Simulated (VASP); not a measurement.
# Which native defect does GaS form most easily?, part 2 of 17

Aim: formation energies of the vacancies and antisites of GaS, in the two limits of its composition. The start is a cell from a database of measured crystal structures.

VASP 6.6.1, plane waves and PAW; the level of theory is named at each step.

So far. Step 2 (The host at zero pressure): The run ended after 18 ionic steps, 0.149 eV below its first step, once forces and stress met EDIFFG = -0.02. Step 2 (The host at zero pressure): An edge changed by 10 % against the database cell. Without a dispersion term, weakly bound directions of a crystal swell by this much or more. The relaxed cell has a = 3.642, c = 17.022 Å (conventional setting).

### 3. Relax the host again, on a new basis

Level of this step: PBE; plane waves and PAW (Ga, S) (VASP).

The volume changed by more than 5 %, so the plane waves of the start no longer fit; a second relaxation removes that error.

Contents of INCAR:

```
SYSTEM = GaS
PREC = Accurate
ENCUT = 350
EDIFF = 1E-06
NELM = 120
ISMEAR = 0
SIGMA = 0.05
LREAL = .FALSE.
ALGO = Normal
GGA = PE
NBANDS = 26
LORBIT = 11
LWAVE = .FALSE.
LCHARG = .FALSE.
KPAR = 8
IBRION = 2
NSW = 30
ISIF = 3
EDIFFG = -0.02
POTIM = 0.4
```

Contents of POSCAR:

```
GaS
1.0
    3.6424996833      0.0000000000      0.0000000000
   -1.8212498417      3.1544972591      0.0000000000
    0.0000000000      0.0000000000     17.0222373447
Ga S
4 4
Direct
    0.6666666667      0.3333333333      0.8227104338
    0.3333333333      0.6666666667      0.3227104338
    0.6666666667      0.3333333333      0.6772895662
    0.3333333333      0.6666666667      0.1772895662
    0.6666666667      0.3333333333      0.3866862238
    0.3333333333      0.6666666667      0.8866862238
    0.6666666667      0.3333333333      0.1133137762
    0.3333333333      0.6666666667      0.6133137762
```

Contents of KPOINTS:

```
Automatic mesh
0
Gamma
6 6 2
0 0 0
```

Potentials, in the order of the species: Ga and S (PBE family, release 64).

Started as:

```
mpirun -np 8 vasp_std
```

Output:

```text
[banner, memory and clock lines left out]
running    8 mpi-ranks, on    1 nodes
 distrk:  each k-point on    1 cores,    8 groups
 distr:  one band on    1 cores,    1 groups

 POSCAR found type information on POSCAR GaS
 POSCAR found :  2 types and       8 ions
 [... a notice as in an earlier step ...]

 LDA part: xc-table for (Slater+PW92), standard interpolation
 POSCAR, INCAR and KPOINTS ok, starting setup
 FFT: planning ... GRIDC
 FFT: planning ... GRID_SOFT
 FFT: planning ... GRID
 WAVECAR not read
 entering main loop
       N       E                     dE             d eps       ncg     rms          rms(c)
DAV:   1     0.145955210916E+03    0.14596E+03   -0.11265E+04   728   0.827E+02
DAV:   2    -0.202174318183E+02   -0.16617E+03   -0.15985E+03   962   0.167E+02
DAV:   3    -0.341358096687E+02   -0.13918E+02   -0.13823E+02   984   0.532E+01
DAV:   4    -0.344125377061E+02   -0.27673E+00   -0.27624E+00   928   0.860E+00
DAV:   5    -0.344210281289E+02   -0.84904E-02   -0.84869E-02   968   0.149E+00    0.126E+01
DAV:   6    -0.334807520871E+02    0.94028E+00   -0.17770E+00   864   0.540E+00    0.853E+00
DAV:   7    -0.333744994390E+02    0.10625E+00   -0.81907E-01   876   0.359E+00    0.161E+00
DAV:   8    -0.333598604390E+02    0.14639E-01   -0.86774E-02   938   0.133E+00    0.737E-01
DAV:   9    -0.333614134844E+02   -0.15530E-02   -0.10307E-02   882   0.506E-01    0.215E-01
DAV:  10    -0.333613602288E+02    0.53256E-04   -0.13385E-03   932   0.168E-01    0.149E-01
DAV:  11    -0.333615880987E+02   -0.22787E-03   -0.43024E-04   822   0.106E-01    0.346E-02
DAV:  12    -0.333616070942E+02   -0.18996E-04   -0.37454E-05  1038   0.296E-02    0.435E-02
DAV:  13    -0.333616122173E+02   -0.51231E-05   -0.16187E-05   812   0.200E-02    0.121E-02
DAV:  14    -0.333616124519E+02   -0.23460E-06   -0.13642E-06   648   0.655E-03
   1 F= -.33361612E+02 E0= -.33361612E+02  d E =-.333616E+02
 curvature:   0.00 expect dE= 0.000E+00 dE for cont linesearch  0.000E+00
 trial: gam= 0.00000 g(F)=  0.207E-04 g(S)=  0.185E-03 ort = 0.000E+00 (trialstep = 0.100E+01)
 search vector abs. value=  0.206E-03
 bond charge predicted
       N       E                     dE             d eps       ncg     rms          rms(c)
DAV:   1    -0.333619733558E+02   -0.36114E-03   -0.57373E-03   756   0.336E-01    0.854E-02
DAV:   2    -0.333617775412E+02    0.19581E-03   -0.35651E-04   876   0.904E-02    0.346E-02
DAV:   3    -0.333617337917E+02    0.43750E-04   -0.17844E-04   828   0.518E-02    0.140E-02
DAV:   4    -0.333617286260E+02    0.51657E-05   -0.90832E-06   876   0.154E-02    0.104E-02
DAV:   5    -0.333617252378E+02    0.33882E-05   -0.19953E-06   554   0.630E-03    0.482E-03
DAV:   6    -0.333617232653E+02    0.19725E-05   -0.17341E-06   454   0.576E-03    0.187E-03
DAV:   7    -0.333617231628E+02    0.10258E-06   -0.33920E-07   400   0.301E-03
   2 F= -.33361723E+02 E0= -.33361723E+02  d E =-.110711E-03
 trial-energy change:   -0.000111  1 .order   -0.000120   -0.000206   -0.000033
 step:   1.3333(harm=  1.1936)  dis= 0.00054  next Energy=   -33.361728 (dE=-0.116E-03)
 reached required accuracy - stopping structural energy minimisation
```

It took 18 s on 8 MPI ranks of Intel Xeon Platinum 8259CL at 2.50GHz (Skylake/Cascade Lake), shared host; peak memory 2.2 GiB; 2.3 min of CPU time.

OUTCAR, selected parts (step 3):

```text
  LATTYP: Found a hexagonal cell.
 ALAT       =     3.6424996833
 C/A-ratio  =     4.6732296018

 Found     14 irreducible k-points:

   dimension x,y,z NGX =    24 NGY =   24 NGZ =  108
   dimension x,y,z NGXF=    48 NGYF=   48 NGZF=  216

   ENCUT  =  350.0 eV  25.72 Ry    5.07 a.u.   5.56  5.56 25.97*2*pi/ulx,y,z

   NELECT =      36.0000    total number of electrons

 E-fermi :   1.6289

 k-point     1 :       0.0000    0.0000    0.0000
  band No.  band energies     occupation
    ...
     14       0.2333      2.00000
     15       0.2549      2.00000
     16       0.2549      2.00000
     17       0.6282      2.00000
     18       1.3565      2.00000
     19       3.2305      0.00000
     20       3.6681      0.00000
     21       4.5053      0.00000
     22       4.5442      0.00000
     23       6.3276      0.00000
    ...

 k-point     2 :       0.1667    0.0000    0.0000
  band No.  band energies     occupation
    ...
     14      -0.2019      2.00000
     15      -0.1011      2.00000
     16      -0.0711      2.00000
     17       0.8599      2.00000
     18       1.3075      2.00000
     19       4.2775      0.00000
     20       4.4878      0.00000
     21       4.8111      0.00000
     22       4.9431      0.00000
     23       6.1185      0.00000
    ...

  Total       -0.0576825     -0.0576825      0.0615870      0.0000000      0.0000000     -0.0000000
  in kB       -0.4719173     -0.4719173      0.5038609      0.0000000      0.0000000     -0.0000000
  external PRESSURE =      -0.1466579 kB  Pullay stress =       0.0000000 kB

  energy-cutoff  :      350.00
  volume of cell :      195.83
      direct lattice vectors                 reciprocal lattice vectors
     3.643108180 -0.000000000 -0.000000000     0.274490888  0.158477388 -0.000000000
    -1.821554090  3.155024232  0.000000000     0.000000000  0.316954776 -0.000000000
     0.000000000  0.000000000 17.037823957     0.000000000 -0.000000000  0.058692941

 POSITION                                       TOTAL-FORCE (eV/Angst)
 -----------------------------------------------------------------------------------
      1.82155      1.05167     14.01679        -0.000000     -0.000000     -0.003468
     -0.00000      2.10335      5.49788        -0.000000      0.000000     -0.003468
      1.82155      1.05167     11.53995        -0.000000      0.000000      0.003468
     -0.00000      2.10335      3.02104         0.000000     -0.000000      0.003468
      1.82155      1.05167      6.58848        -0.000000      0.000000     -0.012592
     -0.00000      2.10335     15.10739         0.000000     -0.000000     -0.012592
      1.82155      1.05167      1.93043        -0.000000      0.000000      0.012592
     -0.00000      2.10335     10.44935         0.000000      0.000000      0.012592
 -----------------------------------------------------------------------------------
    total drift:                               -0.000000      0.000000     -0.000000

  FREE ENERGIE OF THE ION-ELECTRON SYSTEM (eV)
  ---------------------------------------------------
  free  energy   TOTEN  =       -33.3617231628 eV

  energy  without entropy=      -33.3617231628  energy(sigma->0) =      -33.36172316

 total charge
# of ion       s       p       d       tot
------------------------------------------
    1        1.078   1.113   0.152   2.343
    2        1.078   1.113   0.152   2.343
    3        1.078   1.113   0.152   2.343
    4        1.078   1.113   0.152   2.343
    5        1.349   2.363   0.000   3.712
    6        1.349   2.363   0.000   3.712
    7        1.349   2.363   0.000   3.712
    8        1.349   2.363   0.000   3.712
--------------------------------------------------
tot          9.708  13.905   0.606  24.219

[... 4 parts as in an earlier step ...]

[... 7 further parts left out ...]
```

CONTCAR:

```
GaS
   1.00000000000000
     3.6431081795456164   -0.0000000000000096   -0.0000000000000000
    -1.8215540898228251    3.1550242323068587    0.0000000000000000
     0.0000000000000000    0.0000000000000000   17.0378239567397962
  Ga              S
     4     4
Direct
     0.6666666667000030    0.3333333332999970    0.8226865249777917
     0.3333333332999970    0.6666666667000030    0.3226865249777917
     0.6666666667000030    0.3333333332999970    0.6773134750222083
     0.3333333332999970    0.6666666667000030    0.1773134750222083
     0.6666666667000030    0.3333333332999970    0.3866971195549554
     0.3333333332999970    0.6666666667000030    0.8866971195549554
     0.6666666667000030    0.3333333332999970    0.1133028804450446
     0.3333333332999970    0.6666666667000030    0.6133028804450446
```

Little changed from the start: no atom moved by 0.005 Å and no cell edge by 0.1 %.

Numbers from this step:

| Property | Result |
| --- | --- |
| electronic cycles | 21 |
| free energy (TOTEN) | -33.36 eV |
| Fermi energy | 1.629 eV |
| gap on the k-mesh | 1.874 eV |
| least direct gap on the k-mesh | 1.874 eV |

The run ended after 2 ionic steps, 0.000 eV below its first step, once forces and stress met EDIFFG = -0.02.

[end of part 2 of 17]

[Lines on the potential files, build, host, timing and source positions are cut from VASP's logs without a mark.]

[Logs are printed without paths, hosts, clocks, repeated set-up lines and the standing remarks that a program may print on its own settings, such as how far it seeks lower states.]

[Hosts, paths, dates, database ids (printed as entryN), source tags and the programs' standing remarks are cut or masked in the printed files.]

[In band tables of VASP the shares of atoms and orbitals are scaled to a sum of 1 inside the atoms' spheres.]

[Runs that stopped without an error message from VASP are left out.]
